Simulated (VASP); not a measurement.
# La4Mg7Au4 (a cell with a defect) in VASP: notebook, part 2 of 2

VASP 6.6.1.

**5. Single point, PBE**

Contents of INCAR:

```
SYSTEM = La4Mg7Au4
PREC     = Accurate       ! precision mode
ENCUT    = 520            ! plane-wave cutoff, eV
EDIFF    = 1E-6           ! SCF threshold, eV
ISMEAR   = 1              ! smearing method
SIGMA    = 0.15           ! smearing width, eV
LREAL    = Auto         
LASPH    = .True.         ! aspherical terms in the spheres
NELM     = 100            ! most SCF steps
ALGO     = Fast           ! electronic algorithm
ISIF     = 2              ! what is computed and relaxed
LWAVE    = .False.        ! write WAVECAR
LCHARG   = .False.        ! write CHGCAR
GGA      = PE             ! functional
NBANDS   = 64             ! bands
```

Contents of KPOINTS:

```
Automatic mesh
0
Gamma
  2 3 2
  0 0 0
```

Contents of POSCAR:

```
La4Mg7Au4
1.0
    9.0220180000     -0.0000004300      0.0000000000
    2.2555042500     -5.2977201100      0.0000000000
    0.0000000000      0.0000000000     -8.0809540000
Au La Mg
4 4 7
Direct
    0.3902569893      0.4546430884      0.7545058418
    0.1096649685      0.5621597387      0.2496734915
    0.8799879639      0.4653765338      0.7513890068
    0.6164139455      0.5394138753      0.2492272571
    0.0354635965      0.8785041278      0.7401112542
    0.4619284363      0.1105324157      0.2498068916
    0.5245105374      0.8826281263      0.7450852956
    0.9809737655      0.1362653298      0.2604901599
    0.1728886105      0.3033134806      0.9361439256
    0.3233091704      0.6997826960      0.0562348208
    0.3283869531      0.6693988707      0.4447138296
    0.6806535263      0.2907436926      0.9474948131
    0.8244239811      0.7116936281      0.4442617790
    0.8235771976      0.7142849315      0.0563989103
    0.6777416875      0.2937100632      0.5562627878
```

Potentials or basis: VASP PAW PBE potentials, release 64 (Au, La, Mg).

The run is started by

```sh
$ cat potpaw_PBE.64/Au/POTCAR potpaw_PBE.64/La/POTCAR potpaw_PBE.64/Mg/POTCAR > POTCAR
$ mpirun -np 1 vasp_std > vasp.out
```

OUTCAR:

```text
SYSTEM = La4Mg7Au4
   PREC = Accurate
   ENCUT = 520
   EDIFF = 1E-6
   ISMEAR = 1
   LREAL = Auto
   LASPH = .True.
   NELM = 100
   ISIF = 2
   GGA = PE

 ion  position               nearest neighbor table
   1  0.390  0.455  0.755-  11 2.75  10 2.76   9 2.85  12 2.87  15 2.88   7 3.03   7 3.14   5 3.18

   2  0.110  0.562  0.250-  11 2.78  10 2.83  14 2.85  13 2.85   9 2.88   8 3.05   8 3.10   6 3.22

   3  0.880  0.465  0.751-  14 2.80  13 2.80   9 2.85  12 2.86  15 2.86   5 3.11   7 3.17   5 3.20
[... 11 lines left out ...]
   9  0.173  0.303  0.936-   1 2.85   3 2.85   2 2.88  10 3.23  14 3.26  10 3.34   5 3.43   8 3.48
                             6 3.49   7 3.51   5 3.52
  10  0.323  0.700  0.056-   1 2.76   2 2.83   4 2.89  11 3.14   9 3.23  12 3.28   9 3.34   6 3.45
                             6 3.49   7 3.50   5 3.50   8 3.54
  11  0.328  0.669  0.445-   1 2.75   2 2.78   4 2.88  10 3.14  15 3.18   6 3.35   5 3.41   7 3.50
                             8 3.56   6 3.58
  12  0.681  0.291  0.947-   4 2.77   3 2.86   1 2.87  15 3.16  14 3.18  10 3.28  14 3.29   7 3.54
                             6 3.54   8 3.56   5 3.57   7 3.57
  13  0.824  0.712  0.444-   3 2.80   2 2.85   4 2.91  14 3.13  15 3.21  15 3.30   8 3.39   5 3.42
                             7 3.48   6 3.54   8 3.59
  14  0.824  0.714  0.056-   3 2.80   2 2.85   4 2.90  13 3.13  12 3.18   9 3.26  12 3.29   8 3.48
                             6 3.53   5 3.54   7 3.54   8 3.65
  15  0.678  0.294  0.556-   4 2.80   3 2.86   1 2.88  12 3.16  11 3.18  13 3.21  13 3.30   7 3.47
                             8 3.48   5 3.51   7 3.52   6 3.56

  LATTYP: Found a simple monoclinic cell.
 ALAT       =     5.7578761523
 B/A-ratio  =     1.4034608919
 C/A-ratio  =     1.4925107400
 COS(beta)  =    -0.2587625227

  Lattice vectors:

 A1 = (   2.2555042500,  -5.2977201100,   0.0000000000)
 A2 = (   0.0000000000,   0.0000000000,  -8.0809540000)
 A3 = (   6.7665137500,   5.2977196800,   0.0000000000)

Analysis of symmetry for initial positions (statically):
=====================================================================
 Subroutine PRICEL returns:
[... 175 lines left out ...]
  ---------------------------------------------------
  ext. energy  EPLUGINS =         0.00000000
  ---------------------------------------------------
  free energy    TOTEN  =       -50.20166711 eV

  energy without entropy =      -50.20679066  energy(sigma->0) =      -50.20337496

 E-fermi :   5.7722     XC(G=0):  -9.5182

 val. band max:        5.7304073217   @ k =   0.0000   0.0000   0.0000
 cond. band min:       5.7772959151   @ k =   0.5000   0.3333   0.0000
 fundamental gap:      0.0468885933
 Fermi energy:         5.7722266862

 k-point     1 :       0.0000    0.0000    0.0000
  band No.  band energies     occupation
      1     -27.3451      2.00000
      2     -27.3390      2.00000
      3     -27.3236      2.00000
      4     -27.3066      2.00000
      5     -11.2218      2.00000
      6     -11.1960      2.00000
[... 517 lines left out ...]
     62       7.3617     -0.00000
     63       7.3966     -0.00000
 [bands above 63 left out]

------------------------ aborting loop because EDIFF is reached ----------------------------------------

  FORCE on cell =-STRESS in cart. coord.  units (eV):
  Direction    XX          YY          ZZ          XY          YZ          ZX
  --------------------------------------------------------------------------------------
  -------------------------------------------------------------------------------------
  Total        0.9752598      2.2852149      0.6407186      0.7068941     -0.0956379     -0.0710478
  in kB        4.0455315      9.4794316      2.6578018      2.9323082     -0.3967211     -0.2947175
  external PRESSURE =       5.3942550 kB  Pullay stress =       0.0000000 kB

 VOLUME and BASIS-vectors are now :
 -----------------------------------------------------------------------------
  energy-cutoff  :      520.00
  volume of cell :      386.24
      direct lattice vectors                 reciprocal lattice vectors
     9.022018000 -0.000000430  0.000000000     0.110839950  0.047190107  0.000000000
     2.255504250 -5.297720110  0.000000000    -0.000000009 -0.188760448  0.000000000
     0.000000000  0.000000000 -8.080954000     0.000000000  0.000000000 -0.123747765

 POSITION                                       TOTAL-FORCE (eV/Angst)
 -----------------------------------------------------------------------------------
      4.54636     -2.40857     -6.09713         0.006440     -0.006273     -0.003447
      2.25735     -2.97816     -2.01760        -0.005121     -0.001046      0.002783
      8.98893     -2.46544     -6.07194        -0.000293     -0.007740     -0.005374
      6.77795     -2.85766     -2.01399        -0.004162     -0.001553      0.005528
      2.30142     -4.65407     -5.98081        -0.008193      0.001911     -0.004879
      4.41683     -0.58557     -2.01868         0.012652      0.007471      0.001984
      6.72291     -4.67592     -6.02100        -0.005131      0.006763      0.000646
      9.15771     -0.72190     -2.10501        -0.000097     -0.007825      0.009314
      2.24393     -1.60687     -7.56494         0.005235     -0.011489      0.000428
      4.49526     -3.70725     -0.45443        -0.005918      0.009979      0.002292
      4.47254     -3.54629     -3.59371         0.005182      0.006276     -0.001045
      6.79664     -1.54028     -7.65666         0.000138     -0.004262      0.008177
      9.04320     -3.77035     -3.59006        -0.000506     -0.003047     -0.007334
      9.04140     -3.78408     -0.45576         0.002344      0.007576      0.003730
      6.77706     -1.55599     -4.49513        -0.002572      0.003262     -0.012805
 -----------------------------------------------------------------------------------
    total drift:                                0.000102     -0.000128     -0.002835

  FREE ENERGIE OF THE ION-ELECTRON SYSTEM (eV)
  ---------------------------------------------------
  free  energy   TOTEN  =       -50.2016671143 eV

  energy  without entropy=      -50.2067906556  energy(sigma->0) =      -50.20337496
```

OSZICAR:

```text
N       E                     dE             d eps       ncg     rms          rms(c)
DAV:   1     0.106262003236E+04    0.10626E+04   -0.36483E+04  1024   0.191E+03
DAV:   2     0.269152599468E+03   -0.79347E+03   -0.75386E+03  1280   0.368E+02
DAV:   3     0.220756518629E+02   -0.24708E+03   -0.23830E+03  1560   0.207E+02
[... 42 lines left out ...]
RMM:  46    -0.502016623003E+02   -0.21815E-05   -0.22803E-05  1467   0.216E-02    0.701E-04
RMM:  47    -0.502016638690E+02   -0.15687E-05   -0.16956E-05  1441   0.193E-02    0.769E-04
RMM:  48    -0.502016651608E+02   -0.12917E-05   -0.13962E-05  1390   0.174E-02    0.925E-04
RMM:  49    -0.502016662264E+02   -0.10656E-05   -0.11412E-05  1351   0.169E-02    0.997E-04
RMM:  50    -0.502016671143E+02   -0.88794E-06   -0.93906E-06  1324   0.159E-02
   1 F= -.50201667E+02 E0= -.50203375E+02  d E =0.512354E-02
```

stdout:

```text
POSCAR found type information on POSCAR AuLaMg
 POSCAR found :  3 types and      15 ions
 scaLAPACK will be used
 LDA part: xc-table for (Slater+PW92), standard interpolation
 POSCAR, INCAR and KPOINTS ok, starting setup
 FFT: planning ... GRIDC
 FFT: planning ... GRID_SOFT
 FFT: planning ... GRID
 WAVECAR not read
 entering main loop
WARNING in EDDRMM: call to ZHEGV failed, returncode =   6  3     20
WARNING in EDDRMM: call to ZHEGV failed, returncode =   6  3     28
WARNING in EDDRMM: call to ZHEGV failed, returncode =   6  3     26
WARNING in EDDRMM: call to ZHEGV failed, returncode =   6  3     27
WARNING in EDDRMM: call to ZHEGV failed, returncode =   6  3     28
WARNING in EDDRMM: call to ZHEGV failed, returncode =   6  3     32
WARNING in EDDRMM: call to ZHEGV failed, returncode =   6  3     52
```

It took 15 min on 1 thread of Intel Xeon 6975P-C (Granite Rapids), shared host; peak memory 0.54 GiB.

Results:

* Free energy: -50.2017 eV
* Pressure: 0.5 GPa
* Largest force: 0.015 eV/Å
* Band gap on the k mesh: none (metal or under the smearing width)

Forces in eV/Å, atoms in the order of the input:
```
Au   0.006 -0.006 -0.003
Au  -0.005 -0.001  0.003
Au   0.000 -0.008 -0.005
Au  -0.004 -0.002  0.006
La  -0.008  0.002 -0.005
La   0.013  0.007  0.002
La  -0.005  0.007  0.001
La   0.000 -0.008  0.009
Mg   0.005 -0.011  0.000
Mg  -0.006  0.010  0.002
Mg   0.005  0.006 -0.001
Mg   0.000 -0.004  0.008
Mg  -0.001 -0.003 -0.007
Mg   0.002  0.008  0.004
Mg  -0.003  0.003 -0.013
```

Stress tensor (GPa, compression positive):
```
 0.40  0.29 -0.03
 0.29  0.95 -0.04
-0.03 -0.04  0.27
```

Caveat: the k mesh is coarse (spacing up to 0.40 Å⁻¹), so the values aren't converged. Spin-orbit coupling is left out, which matters for the levels of Au, La.
